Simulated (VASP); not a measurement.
# TaRu (Cmmm) in VASP: a series of runs

The runs below take TaRu through single point, with PBEsol.

Everything below comes from runs of VASP 6.6.1. Logs are shortened: lines on timing, memory, paths and dates and some standing lists are left out, and cuts for length are marked.

### 1 The cell of the first run

It takes space group Cmmm (No. 65, orthorhombic). The conventional cell has a = 3.044 Å, b = 4.309 Å, c = 3.996 Å, α = 90.00°, β = 90.00°, γ = 90.00°. Ta (site symmetry mmm) has 8 Ru at 2.51 to 2.94 Å and 6 Ta at 2.64 to 3.04 Å within 3.3 Å. Ru (site symmetry mmm) has 8 Ta at 2.51 to 2.94 Å and 6 Ru at 2.64 to 3.04 Å within 3.3 Å.

### 2 Single point, PBEsol (strain -0.080 along x and y, -0.040 along z)

Contents of INCAR:

```
PREC     = Accurate       # precision mode
ENCUT    = 560            # plane-wave cutoff, eV
EDIFF    = 1E-6           # SCF threshold, eV
ISMEAR   = 0              # smearing method
SIGMA    = 0.15           # smearing width, eV
LREAL    = F              # projectors in reciprocal space
LASPH    = T              # aspherical terms in the spheres
NELM     = 120            # most SCF steps
ALGO     = Normal         # electronic algorithm
ISIF     = 2              # what is computed and relaxed
LWAVE    = F              # write WAVECAR
LCHARG   = F              # write CHGCAR
GGA      = PS             # functional
NBANDS   = 22             # bands
GGA_COMPAT= F
```

Contents of KPOINTS:

```
regular mesh
0
Gamma
  18 18 12
```

Contents of POSCAR:

```
TaRu
1.0
    1.5217922400     -2.1542839600      0.0000000000
    1.5217922400      2.1542839600      0.0000000000
    0.0000000000      0.0000000000      3.9959260800
Ta Ru
1 1
Direct
    0.5000000000      0.5000000000      0.5000000000
    0.0000000000      0.0000000000      0.0000000000
```

Potentials or basis: VASP PAW PBE potentials, release 64 (Ta_sv_GW, Ru_sv).

Run with:

```
cat potpaw_PBE.64/Ta_sv_GW/POTCAR potpaw_PBE.64/Ru_sv/POTCAR > POTCAR
mpirun -np 1 vasp_std > vasp.out
```

OUTCAR:

```text
PREC = Accurate
   ENCUT = 560
   EDIFF = 1E-6
   ISMEAR = 0
   LREAL = F
   LASPH = T
   NELM = 120
   ISIF = 2
   GGA = PS

 ion  position               nearest neighbor table
   1  0.500  0.500  0.500-   2 2.51   2 2.51   2 2.51   2 2.51   2 2.94   2 2.94   2 2.94   2 2.94

   2  0.000  0.000  0.000-   1 2.51   1 2.51   1 2.51   1 2.51   1 2.94   1 2.94   1 2.94   1 2.94

  LATTYP: Found a base centered orthorhombic cell.
 ALAT       =     3.0435844800
 B/A-ratio  =     1.4156229105
 C/A-ratio  =     1.3129013196

  Lattice vectors:

 A1 = (   1.5217922400,  -2.1542839600,   0.0000000000)
 A2 = (   1.5217922400,   2.1542839600,   0.0000000000)
 A3 = (   0.0000000000,   0.0000000000,   3.9959260800)

Analysis of symmetry for initial positions (statically):
=====================================================================
 Subroutine PRICEL returns:
 Original cell was already a primitive cell.

 Routine SETGRP: Setting up the symmetry group for a
 base centered orthorhombic supercell.

 Subroutine GETGRP returns: Found  8 space group operations
 (whereof  8 operations were pure point group operations)
 out of a pool of  8 trial point group operations.

The static configuration has the point symmetry D_2h.

Analysis of symmetry for dynamics (positions and initial velocities):
=====================================================================
 Subroutine PRICEL returns:
 Original cell was already a primitive cell.

 Routine SETGRP: Setting up the symmetry group for a
 base centered orthorhombic supercell.

 Subroutine GETGRP returns: Found  8 space group operations
 (whereof  8 operations were pure point group operations)
 out of a pool of  8 trial point group operations.

The dynamic configuration has the point symmetry D_2h.

 Subroutine INISYM returns: Found  8 space group operations
 (whereof  8 operations are pure point group operations),
 and found     1 'primitive' translations

----------------------------------------------------------------------------------------

                                     Primitive cell

  volume of cell :      26.2003

  direct lattice vectors                    reciprocal lattice vectors
     1.521792240 -2.154283960  0.000000000     0.328559962 -0.232095680  0.000000000
     1.521792240  2.154283960  0.000000000     0.328559962  0.232095680  0.000000000
     0.000000000  0.000000000  3.995926080     0.000000000  0.000000000  0.250254880

  length of vectors
     2.637572938  2.637572938  3.995926080     0.402268633  0.402268633  0.250254880

  position of ions in fractional coordinates (direct lattice)
     0.500000000  0.500000000  0.500000000
     0.000000000  0.000000000  0.000000000

  ion indices of the primitive-cell ions
   primitive index   ion index
                 1           1
                 2           2

----------------------------------------------------------------------------------------

 KPOINTS: regular mesh

Automatic generation of k-mesh.
 Grid dimensions read from file:
 generate k-points for:   18   18   12

 Generating k-lattice:

  Cartesian coordinates                     Fractional coordinates (reciprocal lattice)
     0.018253331 -0.012894204  0.000000000     0.055555556  0.000000000  0.000000000
     0.018253331  0.012894204  0.000000000     0.000000000  0.055555556  0.000000000
     0.000000000  0.000000000  0.020854573     0.000000000  0.000000000  0.083333333

  Length of vectors
     0.022348257  0.022348257  0.020854573

  Shift w.r.t. Gamma in fractional coordinates (k-lattice)
     0.000000000  0.000000000  0.000000000

 Subroutine IBZKPT returns following result:
 ===========================================

 Found    637 irreducible k-points:

 Following reciprocal coordinates:
            Coordinates               Weight
  0.000000  0.000000  0.000000      1.000000
  0.055556 -0.000000  0.000000      4.000000
  0.111111 -0.000000  0.000000      4.000000
  0.166667 -0.000000  0.000000      4.000000
  0.222222 -0.000000  0.000000      4.000000
  0.277778  0.000000  0.000000      4.000000
[... 16 lines left out ...]
 -0.277778  0.055556  0.000000      4.000000
 -0.222222  0.055556  0.000000      4.000000
 [... further k-points ...]
   k-points           NKPTS =    637   k-points in BZ     NKDIM =    637   number of bands    NBANDS=     22
   number of dos      NEDOS =    301   number of ions     NIONS =      2
   total plane-waves  NPLWV =  12800
   dimension x,y,z NGX =    20 NGY =   20 NGZ =   32
   dimension x,y,z NGXF=    40 NGYF=   40 NGZF=   64
   ions per type =               1   1
   NGX,Y,Z   is equivalent  to a cutoff of  12.61, 12.61, 13.31 a.u.
   NGXF,Y,Z  is equivalent  to a cutoff of  25.21, 25.21, 26.63 a.u.
 SYSTEM =  unknown system
   PREC   = accura    normal or accurate (medium, high low for compatibility)
   ISTART =      0    job   : 0-new  1-cont  2-samecut
   ICHARG =      2    charge: 1-file 2-atom 10-const
   ISPIN  =      1    spin polarized calculation?
   LNONCOLLINEAR =      F non collinear calculations
   LSORBIT =      F    spin-orbit coupling
   LASPH  =      T    aspherical Exc in radial PAW
   ENCUT  =  560.0 eV  41.16 Ry    6.42 a.u.   5.09  5.09  7.71*2*pi/ulx,y,z
   NELM   =    120;   NELMIN=  2; NELMDL= -5     # of ELM steps
   EDIFF  = 0.1E-05   stopping-criterion for ELM
   LREAL  =      F    real-space projection
[... 7 lines left out ...]
   TEBEG  =    0.0;   TEEND  =   0.0 temperature during run
   PSTRESS=    0.0 pullay stress
   NELECT =      29.0000    total number of electrons
   NUPDOWN=      -1.0000    fix difference up-down
   EMIN   =  10.00;   EMAX   =-10.00  energy-range for DOS
   EFERMI =   0.00;   METHOD = LEGACY
   ISMEAR =     0;   SIGMA  =   0.15  broadening in eV -4-tet -1-fermi 0-gaus
   EFERMI_NEDOS =   21; number of points for ismear=-14 and -15
   IALGO  =     38    algorithm
   IMIX   =      4    mixing-type and parameters
     AMIX     =   0.40;   BMIX     =  1.00
     AMIX_MAG =   1.60;   BMIX_MAG =  1.00
  volume/ion in A,a.u.               =      13.10        88.40
  Fermi-wavevector in a.u.,A,eV,Ry     =   1.693449  3.200155 39.018395  2.867771
  Thomas-Fermi vector in A             =   2.774853
   LORBIT       =      0    0 simple, 1 ext, 2 COOP (PROOUT), +10 PAW based schemes
   GGA     = PS    functional components
   LHFCALC =     F    Hartree Fock is set to
   AEXX    =    0.0000 exact exchange contribution
   IVDW    =     0    specifies the selected vdW correction
   LEPSILON=     F    determine dielectric tensor
   LRPA    =     F    only Hartree local field effects (RPA)
 non-spin polarized calculation
 Gauss-broadening in eV      SIGMA  =   0.15
  energy-cutoff  :      560.00
  volume of cell :       26.20
 maximum number of plane-waves:       808
   NGX = 11   NGY = 11   NGZ = 15

 number of electron      28.9999996 magnetization

 Free energy of the ion-electron system (eV)
  ---------------------------------------------------
  ext. energy  EPLUGINS =         0.00000000
  ---------------------------------------------------
  free energy    TOTEN  =       -24.69770878 eV

  energy without entropy =      -24.67651618  energy(sigma->0) =      -24.68711248

 E-fermi :  16.0029     XC(G=0): -14.8398

 val. band max:       15.9969208123   @ k =   0.4444   0.2778   0.0000
 cond. band min:      16.0029952619   @ k =  -0.1667   0.1111   0.0000
 fundamental gap:      0.0060744496
 Fermi energy:        16.0028731476

 k-point     1 :       0.0000    0.0000    0.0000
  band No.  band energies     occupation
      1     -56.9463      2.00000
      2     -51.5395      2.00000
      3     -27.2249      2.00000
      4     -26.7695      2.00000
      5     -26.4368      2.00000
      6     -18.1943      2.00000
[... 14 lines left out ...]
     21      28.0707      0.00000
     22      31.4255      0.00000

 k-point     2 :       0.0556   -0.0000    0.0000
  band No.  band energies     occupation
      1     -56.9435      2.00000
      2     -51.5349      2.00000
      3     -27.2197      2.00000
      4     -26.7804      2.00000
      5     -26.4494      2.00000
      6     -18.1932      2.00000
[... 14 lines left out ...]
     21      28.3233      0.00000
     22      31.1778      0.00000

 k-point     3 :       0.1111   -0.0000    0.0000
  band No.  band energies     occupation
      1     -56.9354      2.00000
      2     -51.5218      2.00000
      3     -27.2049      2.00000
      4     -26.8154      2.00000
      5     -26.4814      2.00000
      6     -18.1903      2.00000
[... 14 lines left out ...]
     21      28.9145      0.00000
     22      30.6882      0.00000

 k-point     4 :       0.1667   -0.0000    0.0000
  band No.  band energies     occupation
      1     -56.9230      2.00000
      2     -51.5017      2.00000
      3     -27.1821      2.00000
      4     -26.8798      2.00000
      5     -26.5189      2.00000
      6     -18.1859      2.00000
[... 14 lines left out ...]
     21      29.0590      0.00000
     22      30.5606      0.00000

 k-point     5 :       0.2222   -0.0000    0.0000
  band No.  band energies     occupation
      1     -56.9078      2.00000
      2     -51.4769      2.00000
      3     -27.1540      2.00000
      4     -26.9720      2.00000
      5     -26.5501      2.00000
      6     -18.1806      2.00000
[... 417 lines left out ...]
 k-point    22 :      -0.3333    0.0556    0.0000
  band No.  band energies     occupation
      1     -56.8767      2.00000
      2     -51.4242      2.00000
      3     -27.1659      2.00000
      4     -27.1038      2.00000
      5     -26.6019      2.00000
      6     -18.5977      2.00000
[... 14 lines left out ...]
     21      28.9392      0.00000
     22      30.0360      0.00000

 k-point    23 :      -0.2778    0.0556    0.0000
  band No.  band energies     occupation
      1     -56.8922      2.00000
      2     -51.4494      2.00000
      3     -27.1329      2.00000
      4     -27.0573      2.00000
      5     -26.5885      2.00000
      6     -18.3058      2.00000
[... 14 lines left out ...]
     21      27.9786      0.00000
     22      30.9386      0.00000

 k-point    24 :      -0.2222    0.0556    0.0000
  band No.  band energies     occupation
      1     -56.9083      2.00000
      2     -51.4758      2.00000
      3     -27.1622      2.00000
      4     -26.9490      2.00000
      5     -26.5684      2.00000
      6     -18.1577      2.00000
[... 14 lines left out ...]
     21      28.8568      0.00000
     22      31.4025      0.00000

 [... further k-points ...]

------------------------ aborting loop because EDIFF is reached ----------------------------------------

  FORCE on cell =-STRESS in cart. coord.  units (eV):
  Direction    XX          YY          ZZ          XY          YZ          ZX
  --------------------------------------------------------------------------------------
  -------------------------------------------------------------------------------------
  Total       10.3103969      9.9300644     10.6830132     -0.0000000      0.0000000      0.0000000
  in kB      630.4929182    607.2351391    653.2788414     -0.0000000      0.0000000      0.0000000
  external PRESSURE =     630.3356329 kB  Pullay stress =       0.0000000 kB

 VOLUME and BASIS-vectors are now :
 -----------------------------------------------------------------------------
  energy-cutoff  :      560.00
  volume of cell :       26.20
      direct lattice vectors                 reciprocal lattice vectors
     1.521792240 -2.154283960  0.000000000     0.328559962 -0.232095680  0.000000000
     1.521792240  2.154283960  0.000000000     0.328559962  0.232095680  0.000000000
     0.000000000  0.000000000  3.995926080     0.000000000  0.000000000  0.250254880

 POSITION                                       TOTAL-FORCE (eV/Angst)
 -----------------------------------------------------------------------------------
      1.52179      0.00000      1.99796        -0.000000      0.000000      0.000000
      0.00000      0.00000      0.00000         0.000000     -0.000000      0.000000
 -----------------------------------------------------------------------------------
    total drift:                                0.000000      0.000000      0.000000

  FREE ENERGIE OF THE ION-ELECTRON SYSTEM (eV)
  ---------------------------------------------------
  free  energy   TOTEN  =       -24.6977087808 eV

  energy  without entropy=      -24.6765161841  energy(sigma->0) =      -24.68711248
```

Wall time 1.9 min (1 thread of AMD EPYC 9R45 (Zen 5), shared host); peak memory 0.48 GiB.

What came out:

```yaml
Free_energy: -24.6977 eV
Pressure: 63.0 GPa
Band_gap_on_the_k_mesh: zero (an odd number of electrons rules out a gap without spin polarisation)
```

Caveat: the cell differs from its parent crystal (strain -0.080 along x and y, -0.040 along z); the cell stands under pressure; the PAW data sets were made with another functional, which shifts forces and pressure a little; spin-orbit coupling is left out, which moves the levels of the heavy elements.

[end of part 1 of 2]
